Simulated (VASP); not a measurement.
# LuAs (Fm-3m) in VASP: notebook

LuAs is run at these levels: r2SCAN; tasks: single point.

Program: VASP 6.6.1. These are calculated values, not measurements. Logs are shortened: lines on timing, memory, paths and dates and some standing lists are left out, and cuts for length are marked.

### 1 The cell of the first run

It takes space group Fm-3m (No. 225, cubic). The conventional cell has a = 5.676 Å, b = 5.676 Å, c = 5.676 Å, α = 90.00°, β = 90.00°, γ = 90.00°. Lu (site symmetry m-3m) has 6 As at 2.84 Å within 3.7 Å. As (site symmetry m-3m) has 6 Lu at 2.84 Å within 3.7 Å.

### 2 Single point, r2SCAN

Contents of POSCAR:

```
LuAs
1.0
    0.0000000000      2.8381907470      2.8381907470
    2.8381907470      0.0000000000      2.8381907470
    2.8381907470      2.8381907470      0.0000000000
Lu As
1 1
Direct
    0.5000000000      0.5000000000      0.5000000000
    0.0000000000      0.0000000000      0.0000000000
```

Contents of INCAR.step1:

```
SYSTEM = LuAs
  PREC = Accurate
  ENCUT = 520
  ISMEAR = 0
  SIGMA = 0.1
  LREAL = .False.
  LASPH = .True.
  NELM = 100
  NBANDS = 22
  GGA = PE
  ALGO = Normal
  EDIFF = 1E-4
  LWAVE = .True.
  LCHARG = .False.
```

Contents of INCAR.step2:

```
SYSTEM = LuAs
  PREC = Accurate
  ENCUT = 520
  EDIFF = 1E-6
  ISMEAR = 0
  SIGMA = 0.1
  LREAL = .False.
  LASPH = .True.
  NELM = 100
  ALGO = Normal
  ISIF = 2
  LWAVE = .False.
  LCHARG = .False.
  METAGGA = R2SCAN
  LMIXTAU = .True.
  NBANDS = 22
  ISTART = 1
```

Contents of KPOINTS:

```
regular mesh
0
Gamma
  12 12 12
  0 0 0
```

Potentials or basis: VASP PAW PBE potentials, release 64 (Lu, As).

Started as:

```sh
$ cat potpaw_PBE.64/Lu/POTCAR potpaw_PBE.64/As/POTCAR > POTCAR
$ cp INCAR.step1 INCAR
$ mpirun -np 1 vasp_std > vasp.out
$ cp INCAR.step2 INCAR
$ mpirun -np 1 vasp_std > vasp.out
```

OUTCAR:

```text
SYSTEM = LuAs
   PREC = Accurate
   ENCUT = 520
   EDIFF = 1E-6
   ISMEAR = 0
   LREAL = .False.
   LASPH = .True.
   NELM = 100
   ISIF = 2
   METAGGA = R2SCAN
   ISTART = 1

 ion  position               nearest neighbor table
   1  0.500  0.500  0.500-   2 2.84   2 2.84   2 2.84   2 2.84   2 2.84   2 2.84
   2  0.000  0.000  0.000-   1 2.84   1 2.84   1 2.84   1 2.84   1 2.84   1 2.84

  LATTYP: Found a face centered cubic cell.
 ALAT       =     5.6763814940

  Lattice vectors:

 A1 = (   0.0000000000,   2.8381907470,   2.8381907470)
 A2 = (   2.8381907470,   0.0000000000,   2.8381907470)
 A3 = (   2.8381907470,   2.8381907470,   0.0000000000)

Analysis of symmetry for initial positions (statically):
=====================================================================
 Subroutine PRICEL returns:
 Original cell was already a primitive cell.

 Routine SETGRP: Setting up the symmetry group for a
 face centered cubic supercell.

 Subroutine GETGRP returns: Found 48 space group operations
 (whereof 48 operations were pure point group operations)
 out of a pool of 48 trial point group operations.

The static configuration has the point symmetry O_h .

Analysis of symmetry for dynamics (positions and initial velocities):
=====================================================================
 Subroutine PRICEL returns:
 Original cell was already a primitive cell.

 Routine SETGRP: Setting up the symmetry group for a
 face centered cubic supercell.

 Subroutine GETGRP returns: Found 48 space group operations
 (whereof 48 operations were pure point group operations)
 out of a pool of 48 trial point group operations.

The dynamic configuration has the point symmetry O_h .

 Subroutine INISYM returns: Found 48 space group operations
 (whereof 48 operations are pure point group operations),
 and found     1 'primitive' translations

----------------------------------------------------------------------------------------

                                     Primitive cell

  volume of cell :      45.7251

  direct lattice vectors                    reciprocal lattice vectors
     0.000000000  2.838190747  2.838190747    -0.176168568  0.176168568  0.176168568
     2.838190747  0.000000000  2.838190747     0.176168568 -0.176168568  0.176168568
     2.838190747  2.838190747  0.000000000     0.176168568  0.176168568 -0.176168568

  length of vectors
     4.013807847  4.013807847  4.013807847     0.305132911  0.305132911  0.305132911

  position of ions in fractional coordinates (direct lattice)
     0.500000000  0.500000000  0.500000000
     0.000000000  0.000000000  0.000000000

  ion indices of the primitive-cell ions
   primitive index   ion index
                 1           1
                 2           2

----------------------------------------------------------------------------------------

 KPOINTS: regular mesh

Automatic generation of k-mesh.
 Grid dimensions read from file:
 generate k-points for:   12   12   12

 Generating k-lattice:

  Cartesian coordinates                     Fractional coordinates (reciprocal lattice)
    -0.014680714  0.014680714  0.014680714     0.083333333  0.000000000  0.000000000
     0.014680714 -0.014680714  0.014680714     0.000000000  0.083333333  0.000000000
     0.014680714  0.014680714 -0.014680714     0.000000000  0.000000000  0.083333333

  Length of vectors
     0.025427743  0.025427743  0.025427743

  Shift w.r.t. Gamma in fractional coordinates (k-lattice)
     0.000000000  0.000000000  0.000000000

 Subroutine IBZKPT returns following result:
 ===========================================

 Found     72 irreducible k-points:

 Following reciprocal coordinates:
            Coordinates               Weight
  0.000000  0.000000  0.000000      1.000000
  0.083333  0.000000  0.000000      8.000000
  0.166667  0.000000  0.000000      8.000000
  0.250000  0.000000  0.000000      8.000000
  0.333333  0.000000  0.000000      8.000000
  0.416667  0.000000  0.000000      8.000000
[... 16 lines left out ...]
  0.500000  0.166667  0.000000     24.000000
 -0.416667  0.166667  0.000000     24.000000
 [... further k-points ...]
   k-points           NKPTS =     72   k-points in BZ     NKDIM =     72   number of bands    NBANDS=     22
   number of dos      NEDOS =    301   number of ions     NIONS =      2
   total plane-waves  NPLWV =  27000
   dimension x,y,z NGX =    30 NGY =   30 NGZ =   30
   dimension x,y,z NGXF=    60 NGYF=   60 NGZF=   60
   ions per type =               1   1
   NGX,Y,Z   is equivalent  to a cutoff of  12.43, 12.43, 12.43 a.u.
   NGXF,Y,Z  is equivalent  to a cutoff of  24.85, 24.85, 24.85 a.u.
 SYSTEM =  LuAs
   PREC   = accura    normal or accurate (medium, high low for compatibility)
   ISTART =      1    job   : 0-new  1-cont  2-samecut
   ICHARG =      0    charge: 1-file 2-atom 10-const
   ISPIN  =      1    spin polarized calculation?
   LNONCOLLINEAR =      F non collinear calculations
   LSORBIT =      F    spin-orbit coupling
   LASPH  =      T    aspherical Exc in radial PAW
   ENCUT  =  520.0 eV  38.22 Ry    6.18 a.u.   7.46  7.46  7.46*2*pi/ulx,y,z
   NELM   =    100;   NELMIN=  2; NELMDL=  0     # of ELM steps
   EDIFF  = 0.1E-05   stopping-criterion for ELM
   LREAL  =      F    real-space projection
   EDIFFG = 0.1E-04   stopping-criterion for IOM
   NSW    =      0    number of steps for IOM
   IBRION =     -1    ionic relax: 0-MD 1-quasi-New 2-CG
   NFREE  =      0    steps in history (QN), initial steepest desc. (CG)
   ISIF   =      2    stress and relaxation
   ISYM   =      2    0-nonsym 1-usesym 2-fastsym
   POTIM  = 0.5000    time-step for ionic-motion
   TEBEG  =    0.0;   TEEND  =   0.0 temperature during run
   PSTRESS=    0.0 pullay stress
   NELECT =      30.0000    total number of electrons
   NUPDOWN=      -1.0000    fix difference up-down
   EMIN   =  10.00;   EMAX   =-10.00  energy-range for DOS
   EFERMI =   0.00;   METHOD = LEGACY
   ISMEAR =     0;   SIGMA  =   0.10  broadening in eV -4-tet -1-fermi 0-gaus
   EFERMI_NEDOS =   21; number of points for ismear=-14 and -15
   IALGO  =     38    algorithm
   IMIX   =      4    mixing-type and parameters
     AMIX     =   0.40;   BMIX     =  1.00
     AMIX_MAG =   1.60;   BMIX_MAG =  1.00
  volume/ion in A,a.u.               =      22.86       154.28
  Fermi-wavevector in a.u.,A,eV,Ry     =   1.422537  2.688206 27.532919  2.023612
  Thomas-Fermi vector in A             =   2.543231
   LORBIT       =      0    0 simple, 1 ext, 2 COOP (PROOUT), +10 PAW based schemes
   METAGGA = R2SCAN    functional components
   LHFCALC =     F    Hartree Fock is set to
   AEXX    =    0.0000 exact exchange contribution
   IVDW    =     0    specifies the selected vdW correction
   LEPSILON=     F    determine dielectric tensor
   LRPA    =     F    only Hartree local field effects (RPA)
 non-spin polarized calculation
 Gauss-broadening in eV      SIGMA  =   0.10
  energy-cutoff  :      520.00
  volume of cell :       45.73
 maximum number of plane-waves:      1248
 NGX is ok and might be reduce to    30
   NGX = 15   NGY = 15   NGZ = 15

 number of electron      30.0000006 magnetization

 Free energy of the ion-electron system (eV)
  ---------------------------------------------------
  ext. energy  EPLUGINS =         0.00000000
  ---------------------------------------------------
  free energy    TOTEN  =       -56.16751972 eV

  energy without entropy =      -56.16616276  energy(sigma->0) =      -56.16684124

 E-fermi :   3.7537     XC(G=0): -11.4384

 val. band max:        3.7473330014   @ k =   0.3333   0.3333   0.0000
 cond. band min:       3.7645102415   @ k =   0.0833   0.0833   0.0000
 fundamental gap:      0.0171772401
 Fermi energy:         3.7537334048

 k-point     1 :       0.0000    0.0000    0.0000
  band No.  band energies     occupation
      1     -54.1970      2.00000
      2     -24.1720      2.00000
      3     -24.1719      2.00000
      4     -24.1719      2.00000
      5      -8.4326      2.00000
      6      -1.4600      2.00000
[... 14 lines left out ...]
     21       7.7916      0.00000
     22      12.4349      0.00000

 k-point     2 :       0.0833    0.0000    0.0000
  band No.  band energies     occupation
      1     -54.1968      2.00000
      2     -24.1814      2.00000
      3     -24.1727      2.00000
      4     -24.1726      2.00000
      5      -8.3430      2.00000
      6      -1.4622      2.00000
[... 14 lines left out ...]
     21       8.3740      0.00000
     22      12.7329      0.00000

 k-point     3 :       0.1667    0.0000    0.0000
  band No.  band energies     occupation
      1     -54.1961      2.00000
      2     -24.2071      2.00000
      3     -24.1747      2.00000
      4     -24.1746      2.00000
      5      -8.0851      2.00000
      6      -1.4683      2.00000
[... 14 lines left out ...]
     21       9.6360      0.00000
     22      13.4021      0.00000

 k-point     4 :       0.2500    0.0000    0.0000
  band No.  band energies     occupation
      1     -54.1951      2.00000
      2     -24.2418      2.00000
      3     -24.1775      2.00000
      4     -24.1774      2.00000
      5      -7.6939      2.00000
      6      -1.4772      2.00000
[... 14 lines left out ...]
     21      10.7034      0.00000
     22      13.4106      0.00000

 k-point     5 :       0.3333    0.0000    0.0000
  band No.  band energies     occupation
      1     -54.1942      2.00000
      2     -24.2762      2.00000
      3     -24.1802      2.00000
      4     -24.1801      2.00000
      5      -7.2377      2.00000
      6      -1.4891      2.00000
[... 417 lines left out ...]
 k-point    22 :       0.4167    0.1667    0.0000
  band No.  band energies     occupation
      1     -54.1934      2.00000
      2     -24.2784      2.00000
      3     -24.1960      2.00000
      4     -24.1932      2.00000
      5      -7.0476      2.00000
      6      -1.4596      2.00000
[... 14 lines left out ...]
     21      11.1469      0.00000
     22      12.9387      0.00000

 k-point    23 :       0.5000    0.1667    0.0000
  band No.  band energies     occupation
      1     -54.1929      2.00000
      2     -24.2936      2.00000
      3     -24.2023      2.00000
      4     -24.1918      2.00000
      5      -6.7807      2.00000
      6      -1.4522      2.00000
[... 14 lines left out ...]
     21      11.1998      0.00000
     22      12.9500      0.00000

 k-point    24 :      -0.4167    0.1667    0.0000
  band No.  band energies     occupation
      1     -54.1928      2.00000
      2     -24.2952      2.00000
      3     -24.2072      2.00000
      4     -24.1880      2.00000
      5      -6.7210      2.00000
      6      -1.4486      2.00000
[... 14 lines left out ...]
     21      11.1346      0.00000
     22      13.4612      0.00000

 [... further k-points ...]
[... 5 lines left out ...]
  --------------------------------------------------------------------------------------
  -------------------------------------------------------------------------------------
  Total        0.1376660      0.1376660      0.1376660      0.0000000      0.0000000      0.0000000
  in kB        4.8237256      4.8237256      4.8237256      0.0000000      0.0000000      0.0000000
  external PRESSURE =       4.8237256 kB  Pullay stress =       0.0000000 kB

 VOLUME and BASIS-vectors are now :
 -----------------------------------------------------------------------------
  energy-cutoff  :      520.00
  volume of cell :       45.73
      direct lattice vectors                 reciprocal lattice vectors
     0.000000000  2.838190747  2.838190747    -0.176168568  0.176168568  0.176168568
     2.838190747  0.000000000  2.838190747     0.176168568 -0.176168568  0.176168568
     2.838190747  2.838190747  0.000000000     0.176168568  0.176168568 -0.176168568

 POSITION                                       TOTAL-FORCE (eV/Angst)
 -----------------------------------------------------------------------------------
      2.83819      2.83819      2.83819         0.000000     -0.000000     -0.000000
      0.00000      0.00000      0.00000        -0.000000      0.000000      0.000000
 -----------------------------------------------------------------------------------
    total drift:                                0.000000     -0.000000      0.000000

  FREE ENERGIE OF THE ION-ELECTRON SYSTEM (eV)
  ---------------------------------------------------
  free  energy   TOTEN  =       -56.1675197191 eV

  energy  without entropy=      -56.1661627616  energy(sigma->0) =      -56.16684124
```

Wall time 4.9 min (1 thread of Intel Xeon 6975P-C, shared host); peak memory 0.24 GiB.

Results:

* Free energy: -56.1675 eV
* Pressure: 0.5 GPa
* Band gap on the k mesh: zero (band 15 reaches 4.18 eV, above the bottom of band 16 at 3.35 eV)

Caveat: the PAW data sets were made with another functional, which shifts forces and pressure a little; spin-orbit coupling is left out, which moves the levels of the heavy elements.

### 3 Single point, r2SCAN (volume scaled by 1.03)

Contents of POSCAR:

```
LuAs
1.0
    0.0000000000      2.8662934731      2.8662934731
    2.8662934731      0.0000000000      2.8662934731
    2.8662934731      2.8662934731      0.0000000000
Lu As
1 1
Direct
    0.5000000000      0.5000000000      0.5000000000
    0.0000000000      0.0000000000      0.0000000000
```

Contents of INCAR.step1:

```
SYSTEM = LuAs
PREC     = Accurate       ! precision mode
ENCUT    = 520            ! plane-wave cutoff, eV
ISMEAR   = 0              ! smearing method
SIGMA    = 0.1            ! smearing width, eV
LREAL    = .False.        ! projectors in reciprocal space
LASPH    = .True.         ! aspherical terms in the spheres
NELM     = 80             ! most SCF steps
NBANDS   = 22             ! bands
GGA      = PE             ! functional
ALGO     = Normal         ! electronic algorithm
EDIFF    = 1E-4           ! SCF threshold, eV
LWAVE    = .True.         ! write WAVECAR
LCHARG   = .False.        ! write CHGCAR
```

Contents of INCAR.step2:

```
SYSTEM = LuAs
PREC     = Accurate       ! precision mode
ENCUT    = 520            ! plane-wave cutoff, eV
EDIFF    = 1E-6           ! SCF threshold, eV
ISMEAR   = 0              ! smearing method
SIGMA    = 0.1            ! smearing width, eV
LREAL    = .False.        ! projectors in reciprocal space
LASPH    = .True.         ! aspherical terms in the spheres
NELM     = 80             ! most SCF steps
ALGO     = Normal         ! electronic algorithm
ISIF     = 2              ! what is computed and relaxed
LWAVE    = .False.        ! write WAVECAR
LCHARG   = .False.        ! write CHGCAR
METAGGA  = R2SCAN         ! meta-GGA
LMIXTAU  = .True.       
NBANDS   = 22             ! bands
ISTART   = 1
```

Contents of KPOINTS:

```
Automatic mesh
0
Gamma
  12 12 12
  0 0 0
```

Potentials or basis: VASP PAW PBE potentials, release 64 (Lu, As).

Started as:

```sh
$ cat potpaw_PBE.64/Lu/POTCAR potpaw_PBE.64/As/POTCAR > POTCAR
$ cp INCAR.step1 INCAR
$ mpirun -np 1 vasp_std > vasp.out
$ cp INCAR.step2 INCAR
$ mpirun -np 1 vasp_std > vasp.out
```

OUTCAR:

```text
SYSTEM = LuAs
   PREC = Accurate
   ENCUT = 520
   EDIFF = 1E-6
   ISMEAR = 0
   LREAL = .False.
   LASPH = .True.
   NELM = 80
   ISIF = 2
   METAGGA = R2SCAN
   ISTART = 1

 ion  position               nearest neighbor table
   1  0.500  0.500  0.500-   2 2.87   2 2.87   2 2.87   2 2.87   2 2.87   2 2.87
   2  0.000  0.000  0.000-   1 2.87   1 2.87   1 2.87   1 2.87   1 2.87   1 2.87

  LATTYP: Found a face centered cubic cell.
 ALAT       =     5.7325869462

  Lattice vectors:

 A1 = (   0.0000000000,   2.8662934731,   2.8662934731)
 A2 = (   2.8662934731,   0.0000000000,   2.8662934731)
 A3 = (   2.8662934731,   2.8662934731,   0.0000000000)

Analysis of symmetry for initial positions (statically):
=====================================================================
 Subroutine PRICEL returns:
 Original cell was already a primitive cell.

 Routine SETGRP: Setting up the symmetry group for a
 face centered cubic supercell.

 Subroutine GETGRP returns: Found 48 space group operations
 (whereof 48 operations were pure point group operations)
 out of a pool of 48 trial point group operations.

The static configuration has the point symmetry O_h .

[... 154 lines left out ...]
  ext. energy  EPLUGINS =         0.00000000
  ---------------------------------------------------
  free energy    TOTEN  =       -56.16309843 eV

  energy without entropy =      -56.16211664  energy(sigma->0) =      -56.16260754

 E-fermi :   3.5757     XC(G=0): -11.2801

 val. band max:        3.5588077050   @ k =   0.0833   0.0833   0.0000
 cond. band min:       3.6360766967   @ k =   0.3333   0.3333   0.0000
 fundamental gap:      0.0772689917
 Fermi energy:         3.5757280950

 k-point     1 :       0.0000    0.0000    0.0000
  band No.  band energies     occupation
      1     -54.4867      2.00000
      2     -24.4543      2.00000
      3     -24.4542      2.00000
      4     -24.4542      2.00000
      5      -8.4745      2.00000
      6      -1.7256      2.00000
[... 589 lines left out ...]
     21      10.7619      0.00000
     22      13.0363      0.00000

 [... further k-points ...]
[... 5 lines left out ...]
  --------------------------------------------------------------------------------------
  -------------------------------------------------------------------------------------
  Total       -0.5336642     -0.5336642     -0.5336642      0.0000000      0.0000000     -0.0000000
  in kB      -18.1546010    -18.1546010    -18.1546010      0.0000000      0.0000000     -0.0000000
  external PRESSURE =     -18.1546010 kB  Pullay stress =       0.0000000 kB

 VOLUME and BASIS-vectors are now :
 -----------------------------------------------------------------------------
  energy-cutoff  :      520.00
  volume of cell :       47.10
      direct lattice vectors                 reciprocal lattice vectors
     0.000000000  2.866293473  2.866293473    -0.174441314  0.174441314  0.174441314
     2.866293473  0.000000000  2.866293473     0.174441314 -0.174441314  0.174441314
     2.866293473  2.866293473  0.000000000     0.174441314  0.174441314 -0.174441314

 POSITION                                       TOTAL-FORCE (eV/Angst)
 -----------------------------------------------------------------------------------
      2.86629      2.86629      2.86629         0.000000      0.000000      0.000000
      0.00000      0.00000      0.00000         0.000000     -0.000000     -0.000000
 -----------------------------------------------------------------------------------
    total drift:                                0.000000     -0.000000      0.000000

  FREE ENERGIE OF THE ION-ELECTRON SYSTEM (eV)
  ---------------------------------------------------
  free  energy   TOTEN  =       -56.1630984349 eV

  energy  without entropy=      -56.1621166379  energy(sigma->0) =      -56.16260754
```

OSZICAR.step1:

```text
N       E                     dE             d eps       ncg     rms          rms(c)
DAV:   1     0.132243860582E+03    0.13224E+03   -0.12365E+04  4274   0.427E+03
DAV:   2     0.389840819478E+00   -0.13185E+03   -0.12571E+03  3660   0.484E+02
DAV:   3    -0.119009014282E+02   -0.12291E+02   -0.12127E+02  4494   0.828E+01
DAV:   4    -0.124833906263E+02   -0.58249E+00   -0.57763E+00  4792   0.143E+01
DAV:   5    -0.124957643931E+02   -0.12374E-01   -0.12370E-01  4062   0.191E+00    0.608E+00
DAV:   6    -0.120898205435E+02    0.40594E+00   -0.75771E-01  5206   0.261E+01    0.307E+00
DAV:   7    -0.120538312203E+02    0.35989E-01   -0.25028E-01  4446   0.345E+00    0.104E+00
DAV:   8    -0.120515590370E+02    0.22722E-02   -0.34253E-02  4856   0.231E+00    0.164E-01
DAV:   9    -0.120517165701E+02   -0.15753E-03   -0.16729E-03  4976   0.708E-01    0.918E-02
DAV:  10    -0.120519112329E+02   -0.19466E-03   -0.42522E-04  4282   0.179E-01    0.282E-02
DAV:  11    -0.120518999205E+02    0.11312E-04   -0.36691E-05  2378   0.810E-02
   1 F= -.12051900E+02 E0= -.12051204E+02  d E =-.139218E-02
```

Run time: 4 min. Hardware: 1 thread of Intel Xeon 6975P-C, shared host; peak memory 0.24 GiB.

Results:

| Quantity | Value |
| --- | --- |
| Free energy | -56.1631 eV |
| Pressure | -1.8 GPa |
| Band gap on the k mesh | zero (band 15 reaches 3.95 eV, above the bottom of band 16 at 3.26 eV) |

Caveat: the PAW data sets were made with another functional, which shifts forces and pressure a little; spin-orbit coupling is left out, which moves the levels of the heavy elements.

(Continued in part 2 of 2.)
